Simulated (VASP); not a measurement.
# ZrGeSb (P4/nmm) in VASP: single point with PBEsol

Aim: the single point of ZrGeSb with PBEsol.

Program: VASP 6.6.1. These are calculated values, not measurements. Logs are shortened: lines on timing, memory, paths and dates and some standing lists are left out, and cuts for length are marked.

### 1 The cell of the first run

The structure is tetragonal, space group P4/nmm (No. 129). The conventional cell has a = 3.822 Å, b = 3.822 Å, c = 8.715 Å, α = 90.00°, β = 90.00°, γ = 90.00°. Zr (site symmetry 4mm) has 4 Ge at 2.89 Å and 5 Sb at 2.96 to 3.16 Å and 4 Zr at 3.82 Å within 3.9 Å. Ge (site symmetry -4m2) has 4 Ge at 2.70 Å and 4 Zr at 2.89 Å within 3.6 Å. Sb (site symmetry 4mm) has 5 Zr at 2.96 to 3.16 Å and 8 Sb at 3.33 to 3.82 Å and 4 Ge at 3.89 Å within 3.9 Å.

### 2 Single point, PBEsol

The input, INCAR:

```
SYSTEM = ZrGeSb
PREC     = Accurate       ! precision mode
ENCUT    = 500            ! plane-wave cutoff, eV
EDIFF    = 1E-6           ! SCF threshold, eV
ISMEAR   = -1             ! smearing method
SIGMA    = 0.01           ! smearing width, eV
LREAL    = .FALSE.        ! projectors in reciprocal space
LASPH    = .TRUE.         ! aspherical terms in the spheres
NELM     = 120            ! most SCF steps
ALGO     = Normal         ! electronic algorithm
ISIF     = 2              ! what is computed and relaxed
LWAVE    = .FALSE.        ! write WAVECAR
LCHARG   = .FALSE.        ! write CHGCAR
GGA      = PS             ! functional
NBANDS   = 40             ! bands
GGA_COMPAT= .FALSE.
```

The input, KPOINTS:

```
Automatic mesh
0
G
  6 6 3
  0 0 0
```

The input, POSCAR:

```
ZrGeSb
1.0
    3.8216290000      0.0000000000      0.0000000000
    0.0000000000      3.8216290000      0.0000000000
    0.0000000000      0.0000000000      8.7151510000
Zr Ge Sb
2 2 2
Direct
    0.5000000000      0.0000000000      0.2494110000
    0.0000000000      0.5000000000      0.7505890000
    0.5000000000      0.5000000000      0.0000000000
    0.0000000000      0.0000000000      0.0000000000
    0.5000000000      0.0000000000      0.6116750000
    0.0000000000      0.5000000000      0.3883250000
```

Potentials or basis: VASP PAW PBE potentials, release 64 (Zr_sv, Ge_d, Sb).

The run is started by

```console
> cat potpaw_PBE.64/Zr_sv/POTCAR potpaw_PBE.64/Ge_d/POTCAR potpaw_PBE.64/Sb/POTCAR > POTCAR
> mpirun -np 1 vasp_std > vasp.out
```

OUTCAR:

```text
SYSTEM = ZrGeSb
   PREC = Accurate
   ENCUT = 500
   EDIFF = 1E-6
   ISMEAR = -1
   LREAL = .FALSE.
   LASPH = .TRUE.
   NELM = 120
   ISIF = 2
   GGA = PS

 ion  position               nearest neighbor table
   1  0.500  0.000  0.249-   3 2.89   4 2.89   3 2.89   4 2.89   6 2.96   6 2.96   6 2.96   6 2.96
                             5 3.16
   2  0.000  0.500  0.751-   3 2.89   4 2.89   4 2.89   3 2.89   5 2.96   5 2.96   5 2.96   5 2.96
                             6 3.16
   3  0.500  0.500  0.000-   4 2.70   4 2.70   4 2.70   4 2.70   2 2.89   2 2.89   1 2.89   1 2.89

   4  0.000  0.000  0.000-   3 2.70   3 2.70   3 2.70   3 2.70   2 2.89   1 2.89   1 2.89   2 2.89

   5  0.500  0.000  0.612-   2 2.96   2 2.96   2 2.96   2 2.96   1 3.16   6 3.33   6 3.33   6 3.33
                             6 3.33
   6  0.000  0.500  0.388-   1 2.96   1 2.96   1 2.96   1 2.96   2 3.16   5 3.33   5 3.33   5 3.33
                             5 3.33

  LATTYP: Found a simple tetragonal cell.
 ALAT       =     3.8216290000
 C/A-ratio  =     2.2804806537

  Lattice vectors:

 A1 = (   3.8216290000,   0.0000000000,   0.0000000000)
 A2 = (   0.0000000000,   3.8216290000,   0.0000000000)
 A3 = (   0.0000000000,   0.0000000000,   8.7151510000)

Analysis of symmetry for initial positions (statically):
=====================================================================
 Subroutine PRICEL returns:
 Original cell was already a primitive cell.

 Routine SETGRP: Setting up the symmetry group for a
 simple tetragonal supercell.

 Subroutine GETGRP returns: Found 16 space group operations
 (whereof  8 operations were pure point group operations)
 out of a pool of 16 trial point group operations.

The static configuration has the point symmetry D_2d.
 The point group associated with its full space group is D_4h.

Analysis of symmetry for dynamics (positions and initial velocities):
=====================================================================
 Subroutine PRICEL returns:
 Original cell was already a primitive cell.

 Routine SETGRP: Setting up the symmetry group for a
 simple tetragonal supercell.

 Subroutine GETGRP returns: Found 16 space group operations
 (whereof  8 operations were pure point group operations)
 out of a pool of 16 trial point group operations.

The dynamic configuration has the point symmetry D_2d.
 The point group associated with its full space group is D_4h.

 Subroutine INISYM returns: Found 16 space group operations
 (whereof  8 operations are pure point group operations),
 and found     1 'primitive' translations

[... 100 lines left out ...]
   NSW    =      0    number of steps for IOM
   IBRION =     -1    ionic relax: 0-MD 1-quasi-New 2-CG
   NFREE  =      0    steps in history (QN), initial steepest desc. (CG)
   ISIF   =      2    stress and relaxation
   ISYM   =      2    0-nonsym 1-usesym 2-fastsym
   POTIM  = 0.5000    time-step for ionic-motion
   TEBEG  =    0.0;   TEEND  =   0.0 temperature during run
   PSTRESS=    0.0 pullay stress
   NELECT =      62.0000    total number of electrons
   NUPDOWN=      -1.0000    fix difference up-down
   EMIN   =  10.00;   EMAX   =-10.00  energy-range for DOS
   EFERMI =   0.00;   METHOD = LEGACY
   ISMEAR =    -1;   SIGMA  =   0.01  broadening in eV -4-tet -1-fermi 0-gaus
   EFERMI_NEDOS =   21; number of points for ismear=-14 and -15
   IALGO  =     38    algorithm
   IMIX   =      4    mixing-type and parameters
     AMIX     =   0.40;   BMIX     =  1.00
     AMIX_MAG =   1.60;   BMIX_MAG =  1.00
  volume/ion in A,a.u.               =      21.21       143.16
  Fermi-wavevector in a.u.,A,eV,Ry     =   1.288096  2.434148 22.574652  1.659190
  Thomas-Fermi vector in A             =   2.420070
   LORBIT       =      0    0 simple, 1 ext, 2 COOP (PROOUT), +10 PAW based schemes
   GGA     = PS    functional components
   LHFCALC =     F    Hartree Fock is set to
   AEXX    =    0.0000 exact exchange contribution
   IVDW    =     0    specifies the selected vdW correction
   LEPSILON=     F    determine dielectric tensor
   LRPA    =     F    only Hartree local field effects (RPA)
 non-spin polarized calculation
  energy-cutoff  :      500.00
  volume of cell :      127.28
 maximum number of plane-waves:      3249
 NGX is ok and might be reduce to    28
   NGX = 13   NGY = 13   NGZ = 31

 number of electron      61.9999983 magnetization

 Free energy of the ion-electron system (eV)
  ---------------------------------------------------
  ext. energy  EPLUGINS =         0.00000000
  ---------------------------------------------------
  free energy    TOTEN  =       -41.21419217 eV

  energy without entropy =      -41.21374096  energy(sigma->0) =      -41.21396657

 E-fermi :   8.5149     XC(G=0): -11.2645

 val. band max:        8.4551789769   @ k =   0.3333   0.1667   0.0000
 cond. band min:       8.5255419335   @ k =   0.5000   0.0000   0.0000
 fundamental gap:      0.0703629566
 Fermi energy:         8.5148561990

 k-point     1 :       0.0000    0.0000    0.0000
  band No.  band energies     occupation
      1     -40.0605      2.00000
      2     -40.0600      2.00000
      3     -18.2079      2.00000
      4     -18.1871      2.00000
      5     -18.1115      2.00000
      6     -18.1115      2.00000
[... 849 lines left out ...]
     39      12.4888      0.00000
     40      12.4888      0.00000

------------------------ aborting loop because EDIFF is reached ----------------------------------------

  FORCE on cell =-STRESS in cart. coord.  units (eV):
  Direction    XX          YY          ZZ          XY          YZ          ZX
  --------------------------------------------------------------------------------------
  -------------------------------------------------------------------------------------
  Total       -2.2440441     -2.2440441     -2.8961041      0.0000000      0.0000000      0.0000000
  in kB      -28.2468494    -28.2468494    -36.4546373      0.0000000      0.0000000      0.0000000
  external PRESSURE =     -30.9827787 kB  Pullay stress =       0.0000000 kB

 VOLUME and BASIS-vectors are now :
 -----------------------------------------------------------------------------
  energy-cutoff  :      500.00
  volume of cell :      127.28
      direct lattice vectors                 reciprocal lattice vectors
     3.821629000  0.000000000  0.000000000     0.261668519  0.000000000  0.000000000
     0.000000000  3.821629000  0.000000000     0.000000000  0.261668519  0.000000000
     0.000000000  0.000000000  8.715151000     0.000000000  0.000000000  0.114742705

 POSITION                                       TOTAL-FORCE (eV/Angst)
 -----------------------------------------------------------------------------------
      1.91081      0.00000      2.17365         0.000000     -0.000000     -0.004142
      0.00000      1.91081      6.54150         0.000000      0.000000      0.004142
      1.91081      1.91081      0.00000        -0.000000      0.000000      0.000000
      0.00000      0.00000      0.00000         0.000000     -0.000000      0.000000
      1.91081      0.00000      5.33084         0.000000      0.000000     -0.086674
      0.00000      1.91081      3.38431         0.000000     -0.000000      0.086674
 -----------------------------------------------------------------------------------
    total drift:                                0.000000      0.000000      0.000000

  FREE ENERGIE OF THE ION-ELECTRON SYSTEM (eV)
  ---------------------------------------------------
  free  energy   TOTEN  =       -41.2141921685 eV

  energy  without entropy=      -41.2137409628  energy(sigma->0) =      -41.21396657
```

stdout:

```text
POSCAR found type information on POSCAR ZrGeSb
 POSCAR found :  3 types and       6 ions
 scaLAPACK will be used
 -----------------------------------------------------------------------------
|                                                                             |
|                                                                             |
|     You enforced a specific xc type in the INCAR file but a different       |
|     I HOPE YOU KNOW WHAT YOU ARE DOING!                                     |
|                                                                             |
 -----------------------------------------------------------------------------

 LDA part: xc-table for (Slater+PW92), standard interpolation
 POSCAR, INCAR and KPOINTS ok, starting setup
 FFT: planning ... GRIDC
 FFT: planning ... GRID_SOFT
 FFT: planning ... GRID
 WAVECAR not read
 entering main loop
```

Wall time 79 s (1 thread of Intel Xeon (Emerald Rapids), shared host); peak memory 0.26 GiB.

Results:

| Quantity | Value |
| --- | --- |
| Free energy | -41.2142 eV |
| Pressure | -3.1 GPa |
| Largest force | 0.087 eV/Å |
| Band gap on the k mesh | zero (bands 31 and 32 overlap by 2.08 eV) |

Forces on the atoms (eV/Å):
```
Zr   0.000  0.000 -0.004
Zr   0.000  0.000  0.004
Ge   0.000  0.000  0.000
Ge   0.000  0.000  0.000
Sb   0.000  0.000 -0.087
Sb   0.000  0.000  0.087
```

Stress tensor (GPa, compression positive):
```
-2.82  0.00  0.00
 0.00 -2.82  0.00
 0.00  0.00 -3.65
```

Caveat: the cell stands under tension; the PAW data sets were made with another functional, which shifts forces and pressure a little; spin-orbit coupling is left out, which moves the levels of the heavy elements.

The gap in the log of VASP goes by the Fermi energy; the results here count the filled bands.